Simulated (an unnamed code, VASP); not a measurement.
## Al34Ga20O81 (amorphous 37Ga2O3-63Al2O3 (mol %)): VASP beside the unnamed code

Aim: how closely do two programs agree when they are given the same cell, functional and k mesh? Of the first pair: The structure shown is the start of the unnamed-code relaxation below; VASP solves that cell, so the two are compared at the walk's first step.

Calculated with the unnamed code; plane waves, with VASP 6.6.1 beside it; PBE.

**1. Set-up**

The cell holds 135 atoms: 20 Ga, 34 Al and 81 O. Cell: a = 11.052 Å, b = 11.052 Å, c = 11.052 Å, α = 90.0°, β = 90.0°, γ = 90.0°. As first built, before any earlier steps moved the atoms or strained the cell (in the runner's words): 135 atoms (20 Fe, 34 Al, 81 O) placed at random at 3.55 g/cm^3, melted at 5000 K for 10 ps at fixed volume with the Morse and Coulomb pair potential with partial charges (Pedone, Malavasi, Menziani, Cormack and Segre, J. Phys. Chem. B 110, 11780 (2006)). Quenched from 5000 K to 300 K at 50 K/ps and fixed volume, held 10 ps at zero pressure, then minimised at fixed cell. Then Fe was replaced by Ga and the cell scaled by 1.006 (the potential has no terms for the new elements, so the cell is a start for a DFT relaxation).

**2. The unnamed code: relaxation, PBE**

The unnamed code runs on its PAW soft_1 files.

The two programs are compared at the cell with which this relaxation starts, whose forces are those of its first step.

The input, input.yaml:

```yaml
crystal:
  lattice:
    - [11.05227, 0.0, 0.0]
    - [0.0, 11.05227, 0.0]
    - [0.0, 0.0, 11.05227]
  atoms:
    - { symbol: Ga, position: [0.68658, 0.85172, 0.46134] }
    - { symbol: Ga, position: [0.24557, 0.61432, 0.36859] }
    - { symbol: Ga, position: [0.29665, 0.25732, 0.38415] }
    - { symbol: Ga, position: [0.57792, 0.58848, 0.82249] }
    - { symbol: Ga, position: [0.08119, 0.40907, 0.68863] }
    - { symbol: Ga, position: [0.83518, 0.42967, 0.84084] }
    - { symbol: Ga, position: [0.2442, 0.77183, 0.15469] }
    - { symbol: Ga, position: [0.53756, 0.87658, 0.74113] }
    - { symbol: Ga, position: [0.7359, 0.53172, 0.31586] }
    - { symbol: Ga, position: [0.44797, 0.57124, 0.083] }
    - { symbol: Ga, position: [0.17653, 0.47641, 0.16834] }
    - { symbol: Ga, position: [0.38149, 0.77871, 0.51533] }
    - { symbol: Ga, position: [0.382, 0.52714, 0.6336] }
    - { symbol: Ga, position: [0.89557, 0.1312, 0.00293] }
    - { symbol: Ga, position: [0.4677, 0.8548, 0.01685] }
    - { symbol: Ga, position: [0.95944, 0.64707, 0.20402] }
    - { symbol: Ga, position: [0.85359, 0.72398, 0.73766] }
    - { symbol: Ga, position: [0.72509, 0.93239, 0.9376] }
    - { symbol: Ga, position: [0.29928, 0.42418, 0.88513] }
    - { symbol: Ga, position: [0.34666, 0.23388, 0.11563] }
    - { symbol: Al, position: [0.96343, 0.81874, 0.00517] }
    - { symbol: Al, position: [0.15094, 0.88551, 0.45808] }
    - { symbol: Al, position: [0.87338, 0.38627, 0.13544] }
    - { symbol: Al, position: [0.07366, 0.58911, 0.91626] }
    - { symbol: Al, position: [0.32679, 0.71743, 0.85477] }
    - { symbol: Al, position: [0.41281, 0.27811, 0.60683] }
    - { symbol: Al, position: [0.20939, 0.98884, 0.00764] }
    - { symbol: Al, position: [0.76609, 0.00699, 0.66264] }
    - { symbol: Al, position: [0.02723, 0.94447, 0.20738] }
    - { symbol: Al, position: [0.65074, 0.61599, 0.54005] }
[... 99 atom lines left out ...]
    - { symbol: O, position: [0.96897, 0.65844, 0.01055] }
    - { symbol: O, position: [0.30752, 0.89751, 0.87301] }
    - { symbol: O, position: [0.80453, 0.37111, 0.28104] }
    - { symbol: O, position: [0.1832, 0.28204, 0.51284] }
    - { symbol: O, position: [0.89661, 0.61697, 0.36974] }
    - { symbol: O, position: [0.57173, 0.27119, 0.62075] }
kpoints:
  mp_grid: { grid: [1, 1, 1] }
hamiltonian:
  xc: pbe
  pseudopotentials: { kind: paw, paw: { folder: soft_1 } }
scf:
  occupations: { method: gaussian, width: 0.05 }
output:
  forces: true
relax:
  f_tol: 0.05
  max_steps: 120
```

Launch:

```bash
$ dft run input.yaml --threads 4 --pin off --max-ram 8192MiB --backend cpu --events-out ev --progress --plain --runs-dir out
```

Numbers of over 12 decimals in the logs are rounded to 6 here.

What it wrote:

```text
Engine: dft, aarch64-unknown-linux-gnu
Pseudopotentials: kind: paw
Pseudopotential: Ga, paw, valence charge 13, recommended cutoff 420 eV (normal), soft_1/Ga.paw
Pseudopotential: Al, paw, valence charge 3, recommended cutoff 420 eV (normal), soft_1/Al.paw
Pseudopotential: O, paw, valence charge 6, recommended cutoff 420 eV (normal), soft_1/O.paw
Functional definition: PBE
  parameter kappa = 0.804
  parameter beta = 0.066725
  exchange = pbe_x(kappa = kappa, mu = beta*pi^2/3)
  correlation = pbe_c(beta = beta)
Crystal: 135 atoms, lattice volume = 1350.064 Å³
Basis set: ecut = 420 eV, 26529 PW (Γ), exchange–correlation on 150×150×150 points (8 copies of the dense FFT grid, shifted against one another)
Bands: 559, of which v1, the nominal top of the filled ones, is band 424 counted from 1 (423 counted from 0)
Symmetry: 1 space group operations
Space group: P1 (ITA 1), of the structure as read, at distance tolerance 1.1e-4 Å
k-points: 1
Non-local potential: Ga, projectors of the file, l = 0: 2, l = 1: 2, l = 2: 3, l = 3: 1
Non-local potential: Al, projectors of the file, l = 0: 2, l = 1: 2, l = 2: 1
Non-local potential: O, projectors of the file, l = 0: 2, l = 1: 2, l = 2: 1
PAW form: soft (Blöchl's): semilocal exchange-correlation on the pseudo side does not see the compensation charge
PAW one-centre angular grid: Ga, 590 points (default); XC on 64 Gauss nodes
PAW one-centre angular grid: Al, 110 points (default); XC on 64 Gauss nodes
PAW one-centre angular grid: O, 110 points (default); XC on 64 Gauss nodes
Initial density: superposition of atomic densities (chi_scale 0.1, normalization cell, long waves 31 % of neutral atoms (reshape's long-wave potential 1.31 eV rms, cloud 1.88 Å wide))
Initial wavefunctions: pseudopotential atomic-orbital guess
Functional: x = pbe(κ = 0.804, μ = 0.219515), c = pbe(β = 0.066725)
SCF iter   1: F=—  HF=-140071.159999 eV  |F-HF|=—  |Δ(HF+E_count)|=         —  Δρ=1.31e-1  dr2=1.74e2  ethr=3.10e-3  ⟨swp⟩=5.0  Hψ=1988  notcnv=0  defer=83
preconditioner: auto → Resta (q_TF=auto, 2.525 Å⁻¹)  ε∞=3.6  [insulator: Δε(μ)=2.585 eV  Ē_g=18.421 eV  σ=0.050 eV  W_gap=1.00  n_scr=364 (ndim 8)  ℏωp=29.4 eV  f_vac=0.001  D(μ)=0.00/eV (n_scr^D=0)  ε∞_Penn≈3.6]
SCF iter   2: F=—  HF=-140026.509263 eV  |F-HF|=—  |Δ(HF+E_count)|=    4.47e1  Δρ=5.51e-2  dr2=3.52e1  ethr=3.10e-3  ⟨swp⟩=2.0  Hψ=1061  notcnv=0  defer=129
SCF iter   3: F=—  HF=-140015.532381 eV  |F-HF|=—  |Δ(HF+E_count)|=    1.10e1  Δρ=1.63e-2  dr2=3.60e0  ethr=3.10e-3  ⟨swp⟩=3.0  Hψ=784  notcnv=0  defer=129
SCF iter   4: F=—  HF=-140014.663699 eV  |F-HF|=—  |Δ(HF+E_count)|=   8.69e-1  Δρ=6.01e-3  dr2=5.48e-1  ethr=4.25e-4  ⟨swp⟩=2.0  Hψ=992  notcnv=0  defer=129
SCF iter   5: F=—  HF=-140014.681030 eV  |F-HF|=—  |Δ(HF+E_count)|=   1.73e-2  Δρ=1.97e-3  dr2=8.88e-2  ethr=6.46e-5  ⟨swp⟩=3.0  Hψ=784  notcnv=0  defer=129
SCF iter   6: F=—  HF=-140014.682202 eV  |F-HF|=—  |Δ(HF+E_count)|=   1.17e-3  Δρ=4.41e-4  dr2=4.11e-3  ethr=1.05e-5  ⟨swp⟩=3.0  Hψ=783  notcnv=0  defer=129
SCF iter   7: F=—  HF=-140014.681697 eV  |F-HF|=—  |Δ(HF+E_count)|=   5.05e-4  Δρ=2.44e-4  dr2=8.18e-4  ethr=4.84e-7  ⟨swp⟩=2.0  Hψ=917  notcnv=0  defer=129
SCF iter   8: F=—  HF=-140014.681748 eV  |F-HF|=—  |Δ(HF+E_count)|=   5.08e-5  Δρ=1.02e-4  dr2=8.70e-5  ethr=9.65e-8  ⟨swp⟩=2.0  Hψ=812  notcnv=0  defer=129
SCF iter   9: F=—  HF=-140014.681644 eV  |F-HF|=—  |Δ(HF+E_count)|=   1.03e-4  Δρ=2.70e-5  dr2=9.55e-6  ethr=7.37e-9  ⟨swp⟩=4.0  Hψ=1511  notcnv=0
SCF iter  10: F=-140014.681651 eV  HF=-140014.681650 eV  |F-HF|=1.06e-6  |Δ(HF+E_count)|=   5.87e-6  Δρ=9.90e-6  dr2=1.52e-6  ethr=1.13e-9  ⟨swp⟩=2.0  Hψ=1395  notcnv=0
SCF 1 converged in 10 iterations: F = -140014.681651 eV  dr2 = 1.52e-6
  greatest PAW one-centre occupation: 0.998 electrons in one spin orbital (limit 2), on the Ga atom at site 19 (counted from 0), in its partial waves of l = 2
relax step   1: F+E_penalty+E_count = -140014.68165131 eV  Δ(F+E_penalty+E_count) = +0.000e0 eV  max|allowed force component| = 2.022e0 eV/Å  Δτ_max = 0.0000 Å  (10 SCF iters, dr2 threshold 6.25e-5 eV, accepted)
Initial density: handed on by an earlier stage of this run
Initial wavefunctions: those handed on with the density
iter 1 solved again at ethr=1.09e-4 eV; its pass at ethr=3.10e-3 eV (dr2=9.25e-1 eV) is discarded
SCF iter   1: F=—  HF=-140017.207934 eV  |F-HF|=—  |Δ(HF+E_count)|=         —  Δρ=1.28e-2  dr2=9.33e-1  ethr=1.09e-4  ⟨swp⟩=1.0  Hψ=1714  notcnv=0  defer=129
preconditioner: auto → Resta (q_TF=auto, 2.525 Å⁻¹)  ε∞=4.0  [insulator: Δε(μ)=2.684 eV  Ē_g=17.041 eV  σ=0.050 eV  W_gap=1.00  n_scr=364 (ndim 8)  ℏωp=29.4 eV  f_vac=0.017  D(μ)=0.00/eV (n_scr^D=0)  ε∞_Penn≈4.0]
SCF iter   2: F=—  HF=-140016.973934 eV  |F-HF|=—  |Δ(HF+E_count)|=   2.34e-1  Δρ=6.19e-3  dr2=2.23e-1  ethr=1.09e-4  ⟨swp⟩=2.0  Hψ=775  notcnv=0  defer=129
[...]
- { symbol: Al, position: [0.026980, 0.942685, 0.227395] }
    - { symbol: Al, position: [0.660528, 0.596833, 0.548133] }
    - { symbol: Al, position: [0.492687, 0.661348, 0.313509] }
    - { symbol: Al, position: [0.928961, 0.985198, 0.460029] }
    - { symbol: Al, position: [0.611037, 0.245171, 0.210280] }
    - { symbol: Al, position: [0.649228, 0.214014, 0.479423] }
    - { symbol: Al, position: [0.859907, 0.202601, 0.309415] }
    - { symbol: Al, position: [0.159527, 0.695148, 0.660819] }
    - { symbol: Al, position: [0.092630, 0.366238, 0.415148] }
    - { symbol: Al, position: [0.775080, 0.617762, -0.00187071] }
    - { symbol: Al, position: [0.894904, 0.205021, 0.734769] }
    - { symbol: Al, position: [0.543479, 0.119936, 0.978237] }
    - { symbol: Al, position: [0.931668, 0.696530, 0.492576] }
    - { symbol: Al, position: [0.462603, 0.417358, 0.338932] }
    - { symbol: Al, position: [0.138614, 0.154447, 0.585684] }
    - { symbol: Al, position: [0.282327, 0.941941, 0.712921] }
    - { symbol: Al, position: [0.327872, 0.946131, 0.298468] }
    - { symbol: Al, position: [0.582010, 0.384969, 0.972291] }
    - { symbol: Al, position: [0.624300, -0.00509604, 0.267441] }
    - { symbol: Al, position: [0.069435, 0.196064, 0.182912] }
    - { symbol: Al, position: [0.197007, 0.172991, 0.845262] }
    - { symbol: Al, position: [0.472993, 0.0093841, 0.522081] }
    - { symbol: Al, position: [0.022776, 0.950964, 0.767883] }
    - { symbol: Al, position: [0.704115, 0.782523, 0.171323] }
    - { symbol: Al, position: [0.628823, 0.274207, 0.757755] }
    - { symbol: Al, position: [0.851584, 0.375318, 0.532020] }
    - { symbol: O, position: [0.911066, 0.225963, 0.132851] }
    - { symbol: O, position: [0.998411, 0.495850, 0.809662] }
    - { symbol: O, position: [0.624618, 0.678612, 0.414129] }
    - { symbol: O, position: [0.735516, 0.473222, 0.488935] }
    - { symbol: O, position: [0.831883, 0.352546, 0.685952] }
    - { symbol: O, position: [0.090155, 0.051335, 0.123281] }
    - { symbol: O, position: [0.307175, 0.937607, 0.492460] }
    - { symbol: O, position: [0.323525, 0.766828, 0.679852] }
    - { symbol: O, position: [0.404575, 0.157422, 0.512399] }
    - { symbol: O, position: [0.094849, 0.047953, 0.876443] }
    - { symbol: O, position: [0.424382, 0.414545, 0.017669] }
    - { symbol: O, position: [0.368357, 0.318616, 0.257067] }
    - { symbol: O, position: [0.373439, 0.781147, 0.326765] }
    - { symbol: O, position: [0.571116, 0.287344, 0.359664] }
    - { symbol: O, position: [0.942909, 0.827382, 0.831155] }
    - { symbol: O, position: [0.182660, 0.722982, 0.490662] }
    - { symbol: O, position: [0.075457, 0.039820, 0.499092] }
    - { symbol: O, position: [0.129889, 0.881678, 0.664206] }
    - { symbol: O, position: [0.826986, 0.465391, -0.00356095] }
    - { symbol: O, position: [0.754176, 0.782106, 0.010122] }
    - { symbol: O, position: [0.535849, 0.850845, 0.552162] }
    - { symbol: O, position: [0.385243, 0.571071, 0.821243] }
    - { symbol: O, position: [0.924184, 0.043247, 0.310766] }
    - { symbol: O, position: [0.600716, 0.560623, 0.990796] }
[...]
- { symbol: O, position: [0.289594, 0.128711, 0.976088] }
    - { symbol: O, position: [0.709564, 0.130693, 0.268816] }
    - { symbol: O, position: [0.956435, 0.659331, 0.00242915] }
    - { symbol: O, position: [0.289569, 0.896031, 0.871023] }
    - { symbol: O, position: [0.803699, 0.365897, 0.280879] }
    - { symbol: O, position: [0.196424, 0.267565, 0.489280] }
    - { symbol: O, position: [0.898689, 0.613207, 0.363709] }
    - { symbol: O, position: [0.588310, 0.292599, 0.606853] }
```

Elapsed: 4.8 min, on 4 threads of Arm Neoverse V1, shared host; peak memory 2.1 GiB.

The column dr2 measures how far the density is from self-consistency, as an energy; F and HF (Harris–Foulkes) agree once it is small.

**3. VASP: single point, PBE, start cell, pair 1**

The same cell, functional, mesh and smearing now go to VASP, with its own data sets.

Lines of VASP's logs that name or quote its potential files are left out.

The input, INCAR:

```
SYSTEM = Al34Ga20O81
PREC = Accurate
ENCUT = 520
EDIFF = 1E-06
NELM = 120
ISMEAR = 0
SIGMA = 0.05
LREAL = Auto
ALGO = Normal
GGA = PE
NBANDS = 528
LORBIT = 11
LWAVE = .FALSE.
LCHARG = .FALSE.
ISIF = 2
LASPH = .TRUE.
GGA_COMPAT = .FALSE.
EFERMI = MIDGAP
NCORE = 4
```

The input, POSCAR:

```
Al34Ga20O81
1.0
   11.0522700000      0.0000000000      0.0000000000
    0.0000000000     11.0522700000      0.0000000000
    0.0000000000      0.0000000000     11.0522700000
Ga Al O
20 34 81
Direct
    0.6865829373      0.8517164347      0.4613441402
    0.2455694622      0.6143172398      0.3685939631
    0.2966539905      0.2573227038      0.3841473290
    0.5779174776      0.5884763944      0.8224916691
    0.0811869417      0.4090743350      0.6886277661
    0.8351768460      0.4296673896      0.8408408408
    0.2442032270      0.7718323928      0.1546922035
    0.5375637765      0.8765801053      0.7411328171
    0.7359031222      0.5317188234      0.3158627142
    0.4479713217      0.5712401163      0.0829965247
    0.1765338704      0.4764089187      0.1683364594
    0.3814872420      0.7787088082      0.5153330492
    0.3820029731      0.5271405784      0.6335983468
    0.8955716789      0.1312038160      0.0029315245
    0.4676957765      0.8548017738      0.0168472178
    0.9594409112      0.6470706923      0.2040214363
    0.8535893531      0.7239779701      0.7376584177
    0.7250908637      0.9323876453      0.9375992443
    0.2992778859      0.4241843531      0.8851303850
    0.3466618170      0.2338795560      0.1156323543
    0.9634310418      0.8187367844      0.0051663595
    0.1509373188      0.8855103974      0.4580778428
    0.8733771433      0.3862735890      0.1354382403
    0.0736590764      0.5891097485      0.9162642606
    0.3267925955      0.7174272796      0.8547655821
    0.4128111239      0.2781057647      0.6068255662
    0.2093868499      0.9888375872      0.0076364403
    0.7660869667      0.0069940383      0.6626421541
    0.0272342243      0.9444666118      0.2073782128
    0.6507441458      0.6159911041      0.5400519531
[... 99 atom lines left out ...]
    0.9689683658      0.6584439215      0.0105498689
    0.3075205365      0.8975079328      0.8730061788
    0.8045315578      0.3711092834      0.2810372892
    0.1832021838      0.2820416077      0.5128358247
    0.8966121892      0.6169682789      0.3697430483
    0.5717287037      0.2711931576      0.6207503074
```

The input, KPOINTS:

```
Automatic mesh
0
Gamma
1 1 1
0 0 0
```

Potentials, in the order of the species: Ga_d, Al and O (PBE family, release 64).

Launch:

```bash
$ mpirun -np 16 vasp_gam
```

What it wrote:

```text
[banner, memory and clock lines left out]
running   16 mpi-ranks, on    1 nodes
[...]
LDA part: xc-table for (Slater+PW92), standard interpolation
 POSCAR, INCAR and KPOINTS ok, starting setup
[...]
entering main loop
       N       E                     dE             d eps       ncg     rms          rms(c)
DAV:   1     0.218547363897E+05    0.21855E+05   -0.31393E+05  1064   0.260E+03
DAV:   2     0.492113411980E+04   -0.16934E+05   -0.15863E+05  1056   0.794E+02
DAV:   3    -0.373457596669E+03   -0.52946E+04   -0.49005E+04  1472   0.336E+02
DAV:   4    -0.101340168707E+04   -0.63994E+03   -0.62945E+03  1496   0.127E+02
[...]
DAV:  17    -0.906000797750E+03   -0.15853E-04   -0.17524E-04  1232   0.342E-02    0.695E-03
DAV:  18    -0.906000797378E+03    0.37202E-06   -0.15103E-05  1256   0.246E-02    0.438E-03
DAV:  19    -0.906000797474E+03   -0.95446E-07   -0.66903E-06  1072   0.134E-02
   1 F= -.90600080E+03 E0= -.90600080E+03  d E =0.000000E+00
```

Parts of OUTCAR (step 3):

```text
  Total       49.5029335     80.6774301     64.1852613      4.0614216     -3.5595747    -10.5422349
  in kB       58.7471848     95.7432533     76.1713123      4.8198575     -4.2242950    -12.5109075
  external PRESSURE =      76.8872501 kB  Pullay stress =       0.0000000 kB

 POSITION                                       TOTAL-FORCE (eV/Angst)
 -----------------------------------------------------------------------------------
      7.58830      9.41340      5.09890        -0.486576     -0.003680     -0.403062
      2.71410      6.78960      4.07380         0.013868      0.535177      0.048088
      3.27870      2.84400      4.24570         0.604797     -1.194756     -0.203752
      6.38730      6.50400      9.09040        -0.628585      0.171705     -0.529215
      0.89730      4.52120      7.61090         0.260554      0.035533      0.513265
[...]
9.12170      5.09240      0.09410        -0.440498      0.341106     -1.443987
      8.22050      8.52620      0.04620         0.322095      0.476675      0.248888
      6.02130      9.12630      6.17910         0.454402      0.203260      0.171626
      4.33640      6.22200      9.25530         0.171395     -0.171865     -0.326774
     10.34430      0.49290      3.33990        -0.670924      0.808856     -0.704941
      6.57890      6.10570     11.00880         0.057439     -0.237871     -0.286679
      7.80580      9.71420      3.25790         0.448016      0.238633      0.780682
      6.11910      6.43950      7.20600        -1.420903     -0.670787      1.589931
[...]
-----------------------------------------------------------------------------------
    total drift:                               -0.000763     -0.018270     -0.011430

  FREE ENERGIE OF THE ION-ELECTRON SYSTEM (eV)
  ---------------------------------------------------
  free  energy   TOTEN  =      -906.0007974736 eV

  energy  without entropy=     -906.0007974736  energy(sigma->0) =     -906.00079747

[... 3 further parts left out ...]
[key lines of the parts left out:]
E-fermi :   6.2177
```

The run ends at a pressure of 7.69 GPa, with forces up to 2.3 eV/Å.

**4. Comparison**

Known differences besides the potentials themselves: the cutoff is 420 eV in the unnamed code and 520 eV in VASP (PREC = Accurate, projectors in real space). Total energies have different zeros and are not compared.

Forces on 10 of the 135 atoms, those with the largest forces and the largest differences (eV/Å; atoms numbered as in POSCAR):

```csv
atom,"unnamed code x, y, z","VASP x, y, z"
Ga14,"-1.555, -0.033, -0.942","-1.520, -0.038, -0.931"
O63,"-0.857, 0.281, -0.234","-0.842, 0.229, -0.229"
O80,"-1.430, -0.679, 1.618","-1.421, -0.671, 1.590"
O83,"-0.314, 0.745, -0.343","-0.333, 0.704, -0.368"
O87,"-1.457, -0.868, -0.554","-1.474, -0.875, -0.558"
O99,"1.385, 1.263, -0.592","1.371, 1.292, -0.618"
O100,"1.282, 1.462, -1.122","1.286, 1.440, -1.102"
O105,"-0.569, -0.224, 0.382","-0.524, -0.268, 0.373"
O116,"-0.219, 1.900, -0.274","-0.247, 1.884, -0.272"
O134,"-0.563, -0.982, -2.022","-0.570, -1.005, -2.013"
```

The forces differ by 16 meV/Å r.m.s., which is 2.7 % of the r.m.s. force of 0.593 eV/Å (both taken over all components).

**5. The unnamed code: relaxation, PBE**

This run makes the geometry at which the two programs are then compared.

The structure compared here is the end of the unnamed-code relaxation.

This is the run of step 2 again, met here at its other cell.

[end of part 1 of 2]

[Lines on the potential files, build, host, timing and source positions are cut from VASP's logs without a mark.]

[Logs are printed without paths, hosts, clocks, repeated set-up lines and the standing remarks that a program may print on its own settings, such as how far it seeks lower states.]

[Hosts, paths, dates, database ids (printed as entryN), source tags and the programs' standing remarks are cut or masked in the printed files.]

[VASP runs that did not converge can be left out without a line of their own.]
